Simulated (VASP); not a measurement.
# C (Fmmm) in VASP: single point with r2SCAN

Aim: the single point of C with r2SCAN.

Everything below comes from runs of VASP 6.6.1. Logs are shortened: lines on timing, memory, paths and dates and some standing lists are left out, and cuts for length are marked.

## Step 1: The cell of the first run

Symmetry: Fmmm, No. 69, orthorhombic system. The conventional cell has a = 2.456 Å, b = 4.254 Å, c = 6.696 Å, α = 90.00°, β = 90.00°, γ = 90.00°. Within 1.9 Å of C (site symmetry m2m) lie 3 C at 1.42 Å.

## Step 2: Single point, r2SCAN

POSCAR reads:

```
C
1.0
    0.0000000000      2.1270000000      3.3480000000
    1.2280000000      0.0000000000      3.3480000000
    1.2280000000      2.1270000000      0.0000000000
C
2
Direct
    0.1666666667      0.8333333333      0.1666666667
    0.8333333333      0.1666666667      0.8333333333
```

INCAR.step1 reads:

```
  PREC = Accurate
  ENCUT = 660
  ISMEAR = 1
  SIGMA = 0.05
  LREAL = False
  LASPH = True
  NELM = 120
  NBANDS = 11
  GGA = PE
  ALGO = Normal
  EDIFF = 1E-5
  LWAVE = True
  LCHARG = False
  GGA_COMPAT = False
```

INCAR.step2 reads:

```
  PREC = Accurate
  ENCUT = 660
  EDIFF = 1E-6
  ISMEAR = 1
  SIGMA = 0.05
  LREAL = False
  LASPH = True
  NELM = 120
  ALGO = Normal
  ISIF = 2
  LWAVE = False
  LCHARG = False
  METAGGA = R2SCAN
  LMIXTAU = True
  NBANDS = 11
  ISTART = 1
  GGA_COMPAT = False
```

KPOINTS reads:

```
regular mesh
0
Gamma
  12 12 12
```

Potentials or basis: VASP PAW PBE potentials, release 64 (C).

The run is started by

```bash
> cat potpaw_PBE.64/C/POTCAR > POTCAR
> cp INCAR.step1 INCAR
> mpirun -np 1 vasp_std > vasp.out
> cp INCAR.step2 INCAR
> mpirun -np 1 vasp_std > vasp.out
```

OUTCAR:

```text
PREC = Accurate
   ENCUT = 660
   EDIFF = 1E-6
   ISMEAR = 1
   LREAL = False
   LASPH = True
   NELM = 120
   ISIF = 2
   METAGGA = R2SCAN
   ISTART = 1

 ion  position               nearest neighbor table
   1  0.167  0.833  0.167-   2 1.42   2 1.42   2 1.42
   2  0.833  0.167  0.833-   1 1.42   1 1.42   1 1.42

  LATTYP: Found a face centered orthorhombic cell.
 ALAT       =     2.4560000000
 B/A-ratio  =     1.7320846906
 C/A-ratio  =     2.7263843648

  Lattice vectors:

 A1 = (   0.0000000000,   2.1270000000,   3.3480000000)
 A2 = (   1.2280000000,   0.0000000000,   3.3480000000)
 A3 = (   1.2280000000,   2.1270000000,   0.0000000000)

Analysis of symmetry for initial positions (statically):
=====================================================================
 Subroutine PRICEL returns:
 Original cell was already a primitive cell.

 Routine SETGRP: Setting up the symmetry group for a
 face centered orthorhombic supercell.

 Subroutine GETGRP returns: Found  8 space group operations
 (whereof  8 operations were pure point group operations)
 out of a pool of  8 trial point group operations.

The static configuration has the point symmetry D_2h.

Analysis of symmetry for dynamics (positions and initial velocities):
=====================================================================
 Subroutine PRICEL returns:
 Original cell was already a primitive cell.

 Routine SETGRP: Setting up the symmetry group for a
 face centered orthorhombic supercell.

 Subroutine GETGRP returns: Found  8 space group operations
 (whereof  8 operations were pure point group operations)
 out of a pool of  8 trial point group operations.

The dynamic configuration has the point symmetry D_2h.

 Subroutine INISYM returns: Found  8 space group operations
 (whereof  8 operations are pure point group operations),
 and found     1 'primitive' translations

----------------------------------------------------------------------------------------

                                     Primitive cell

  volume of cell :      17.4897

  direct lattice vectors                    reciprocal lattice vectors
     0.000000000  2.127000000  3.348000000    -0.407166124  0.235072873  0.149342891
     1.228000000  0.000000000  3.348000000     0.407166124 -0.235072873  0.149342891
     1.228000000  2.127000000  0.000000000     0.407166124  0.235072873 -0.149342891

  length of vectors
     3.966513961  3.566102635  2.456036034     0.493301943  0.493301943  0.493301943

  position of ions in fractional coordinates (direct lattice)
     0.166666667  0.833333333  0.166666667
     0.833333333  0.166666667  0.833333333

  ion indices of the primitive-cell ions
   primitive index   ion index
                 1           1
                 2           2

----------------------------------------------------------------------------------------

 KPOINTS: regular mesh

Automatic generation of k-mesh.
 Grid dimensions read from file:
 generate k-points for:   12   12   12

 Generating k-lattice:

  Cartesian coordinates                     Fractional coordinates (reciprocal lattice)
    -0.033930510  0.019589406  0.012445241     0.083333333  0.000000000  0.000000000
     0.033930510 -0.019589406  0.012445241     0.000000000  0.083333333  0.000000000
     0.033930510  0.019589406 -0.012445241     0.000000000  0.000000000  0.083333333

  Length of vectors
     0.041108495  0.041108495  0.041108495

  Shift w.r.t. Gamma in fractional coordinates (k-lattice)
     0.000000000  0.000000000  0.000000000

 Subroutine IBZKPT returns following result:
 ===========================================

 Found    280 irreducible k-points:

 Following reciprocal coordinates:
            Coordinates               Weight
  0.000000  0.000000  0.000000      1.000000
  0.083333  0.000000 -0.000000      8.000000
  0.166667 -0.000000 -0.000000      8.000000
  0.250000  0.000000  0.000000      8.000000
  0.333333  0.000000 -0.000000      8.000000
  0.416667  0.000000 -0.000000      8.000000
[... 16 lines left out ...]
  0.500000  0.166667  0.000000      8.000000
 -0.416667  0.166667  0.000000      8.000000
 [... further k-points ...]
   k-points           NKPTS =    280   k-points in BZ     NKDIM =    280   number of bands    NBANDS=     11
   number of dos      NEDOS =    301   number of ions     NIONS =      2
   total plane-waves  NPLWV =  25920
   dimension x,y,z NGX =    36 NGY =   30 NGZ =   24
   dimension x,y,z NGXF=    72 NGYF=   60 NGZF=   48
   ions per type =               2
   NGX,Y,Z   is equivalent  to a cutoff of  15.09, 13.99, 16.25 a.u.
   NGXF,Y,Z  is equivalent  to a cutoff of  30.18, 27.97, 32.49 a.u.
 SYSTEM =  unknown system
   PREC   = accura    normal or accurate (medium, high low for compatibility)
   ISTART =      1    job   : 0-new  1-cont  2-samecut
   ICHARG =      0    charge: 1-file 2-atom 10-const
   ISPIN  =      1    spin polarized calculation?
   LNONCOLLINEAR =      F non collinear calculations
   LSORBIT =      F    spin-orbit coupling
   LASPH  =      T    aspherical Exc in radial PAW
   ENCUT  =  660.0 eV  48.51 Ry    6.96 a.u.   8.31  7.47  5.14*2*pi/ulx,y,z
   NELM   =    120;   NELMIN=  2; NELMDL=  0     # of ELM steps
   EDIFF  = 0.1E-05   stopping-criterion for ELM
   LREAL  =      F    real-space projection
   EDIFFG = 0.1E-04   stopping-criterion for IOM
   NSW    =      0    number of steps for IOM
   IBRION =     -1    ionic relax: 0-MD 1-quasi-New 2-CG
   NFREE  =      0    steps in history (QN), initial steepest desc. (CG)
   ISIF   =      2    stress and relaxation
   ISYM   =      2    0-nonsym 1-usesym 2-fastsym
   POTIM  = 0.5000    time-step for ionic-motion
   TEBEG  =    0.0;   TEEND  =   0.0 temperature during run
   PSTRESS=    0.0 pullay stress
   NELECT =       8.0000    total number of electrons
   NUPDOWN=      -1.0000    fix difference up-down
   EMIN   =  10.00;   EMAX   =-10.00  energy-range for DOS
   EFERMI =   0.00;   METHOD = LEGACY
   ISMEAR =     1;   SIGMA  =   0.05  broadening in eV -4-tet -1-fermi 0-gaus
   EFERMI_NEDOS =   21; number of points for ismear=-14 and -15
   IALGO  =     38    algorithm
   IMIX   =      4    mixing-type and parameters
     AMIX     =   0.40;   BMIX     =  1.00
     AMIX_MAG =   1.60;   BMIX_MAG =  1.00
  volume/ion in A,a.u.               =       8.74        59.01
  Fermi-wavevector in a.u.,A,eV,Ry     =   1.261376  2.383654 21.647797  1.591068
  Thomas-Fermi vector in A             =   2.394838
   LORBIT       =      0    0 simple, 1 ext, 2 COOP (PROOUT), +10 PAW based schemes
   METAGGA = R2SCAN    functional components
   LHFCALC =     F    Hartree Fock is set to
   AEXX    =    0.0000 exact exchange contribution
   IVDW    =     0    specifies the selected vdW correction
   LEPSILON=     F    determine dielectric tensor
   LRPA    =     F    only Hartree local field effects (RPA)
 non-spin polarized calculation
 Methfessel and Paxton  Order N= 1 SIGMA  =   0.05
  energy-cutoff  :      660.00
  volume of cell :       17.49
 maximum number of plane-waves:       687
 NGX is ok and might be reduce to    36
   NGX = 17   NGY = 15   NGZ = 11

 number of electron       8.0000000 magnetization

 Free energy of the ion-electron system (eV)
  ---------------------------------------------------
  ext. energy  EPLUGINS =         0.00000000
  ---------------------------------------------------
  free energy    TOTEN  =       -19.87967583 eV

  energy without entropy =      -19.87961326  energy(sigma->0) =      -19.87965497

 E-fermi :   4.7090     XC(G=0): -11.1571

 val. band max:        4.7079379358   @ k =  -0.2500   0.0833   0.3333
 cond. band min:       4.7098243531   @ k =  -0.2500   0.0833   0.3333
 fundamental gap:      0.0018864173
 Fermi energy:         4.7089575205

 k-point     1 :       0.0000    0.0000    0.0000
  band No.  band energies     occupation
      1     -16.2686      2.00000
      2      -2.3074      2.00000
      3       1.5063      2.00000
      4       1.5335      2.00000
      5       9.1754      0.00000
      6      13.4346      0.00000
      7      13.5102      0.00000
      8      17.1479      0.00000
      9      18.0483      0.00000
     10      28.7266      0.00000
     11      31.6834      0.00000

 k-point     2 :       0.0833    0.0000   -0.0000
  band No.  band energies     occupation
      1     -16.0879      2.00000
      2      -2.1499      2.00000
      3       0.8272      2.00000
      4       1.1493      2.00000
      5       9.4731      0.00000
      6      13.5735      0.00000
      7      14.2024      0.00000
      8      16.4695      0.00000
      9      18.3981      0.00000
     10      29.2698      0.00000
     11      29.8661      0.00000

 k-point     3 :       0.1667   -0.0000   -0.0000
  band No.  band energies     occupation
      1     -15.5486      2.00000
      2      -1.6747      2.00000
      3      -0.9274      2.00000
      4       0.2987      2.00000
      5      10.3528      0.00000
      6      13.5399      0.00000
      7      14.6847      0.00000
      8      16.1787      0.00000
      9      19.5179      0.00000
     10      26.9584      0.00000
     11      30.5249      0.00000

 k-point     4 :       0.2500    0.0000    0.0000
  band No.  band energies     occupation
      1     -14.6596      2.00000
      2      -3.1729      2.00000
      3      -0.8814      2.00000
      4      -0.6422      2.00000
      5      11.6873      0.00000
      6      12.3699      0.00000
      7      13.2746      0.00000
      8      18.9127      0.00000
      9      21.1460      0.00000
     10      24.7109      0.00000
     11      29.3302      0.00000

 k-point     5 :       0.3333    0.0000   -0.0000
  band No.  band energies     occupation
      1     -13.4379      2.00000
      2      -5.5310      2.00000
      3      -1.4252      2.00000
      4       0.2064      2.00000
      5       9.7418      0.00000
      6      12.7787      0.00000
      7      13.8543      0.00000
      8      21.8933      0.00000
      9      22.0274      0.00000
     10      23.8985      0.00000
     11      28.1669      0.00000
[... 211 lines left out ...]
 k-point    21 :       0.3333    0.1667   -0.0000
  band No.  band energies     occupation
      1     -15.4263      2.00000
      2      -2.6007      2.00000
      3      -0.9584      2.00000
      4       0.2986      2.00000
      5      12.6597      0.00000
      6      13.5797      0.00000
      7      14.9007      0.00000
      8      16.1821      0.00000
      9      19.3627      0.00000
     10      27.1424      0.00000
     11      29.9544      0.00000

 k-point    22 :       0.4167    0.1667    0.0000
  band No.  band energies     occupation
      1     -14.5283      2.00000
      2      -3.2244      2.00000
      3      -1.8290      2.00000
      4      -0.6423      2.00000
      5      12.5905      0.00000
      6      13.1674      0.00000
      7      14.5857      0.00000
      8      18.9134      0.00000
      9      20.7073      0.00000
     10      25.5169      0.00000
     11      29.0844      0.00000

 k-point    23 :       0.5000    0.1667    0.0000
  band No.  band energies     occupation
      1     -13.3102      2.00000
      2      -5.6012      2.00000
      3      -1.4253      2.00000
      4      -0.6599      2.00000
      5      10.2581      0.00000
      6      12.8259      0.00000
      7      16.4692      0.00000
      8      21.0150      0.00000
      9      21.9660      0.00000
     10      24.9178      0.00000
     11      27.9260      0.00000

 k-point    24 :      -0.4167    0.1667    0.0000
  band No.  band energies     occupation
      1     -11.8148      2.00000
      2      -7.8596      2.00000
      3      -1.9292      2.00000
      4       0.8050      2.00000
      5       8.0802      0.00000
      6      12.5765      0.00000
      7      18.2225      0.00000
      8      19.4418      0.00000
      9      24.7222      0.00000
     10      25.2524      0.00000
     11      27.4015      0.00000

 [... further k-points ...]
[... 5 lines left out ...]
  --------------------------------------------------------------------------------------
  -------------------------------------------------------------------------------------
  Total        0.0426051     -0.0310112      0.1454731     -0.0000000      0.0000000      0.0000000
  in kB        3.9029291     -2.8408484     13.3263764     -0.0000000      0.0000000      0.0000000
  external PRESSURE =       4.7961524 kB  Pullay stress =       0.0000000 kB

 VOLUME and BASIS-vectors are now :
 -----------------------------------------------------------------------------
  energy-cutoff  :      660.00
  volume of cell :       17.49
      direct lattice vectors                 reciprocal lattice vectors
     0.000000000  2.127000000  3.348000000    -0.407166124  0.235072873  0.149342891
     1.228000000  0.000000000  3.348000000     0.407166124 -0.235072873  0.149342891
     1.228000000  2.127000000  0.000000000     0.407166124  0.235072873 -0.149342891

 POSITION                                       TOTAL-FORCE (eV/Angst)
 -----------------------------------------------------------------------------------
      1.22800      0.70900      3.34800         0.000000      0.000733      0.000000
      1.22800      3.54500      3.34800         0.000000     -0.000733      0.000000
 -----------------------------------------------------------------------------------
    total drift:                               -0.000000     -0.000000      0.000000

  FREE ENERGIE OF THE ION-ELECTRON SYSTEM (eV)
  ---------------------------------------------------
  free  energy   TOTEN  =       -19.8796758308 eV

  energy  without entropy=      -19.8796132579  energy(sigma->0) =      -19.87965497
```

Run time: 7.1 min. Hardware: 1 thread of Intel Xeon (Emerald Rapids), shared host; peak memory 0.2 GiB.

Results:

* Free energy: -19.8797 eV
* Pressure: 0.5 GPa
* Band gap on the k mesh: zero (filled and empty bands touch)

Caveat: the PAW data sets were made with another functional, which shifts forces and pressure a little.
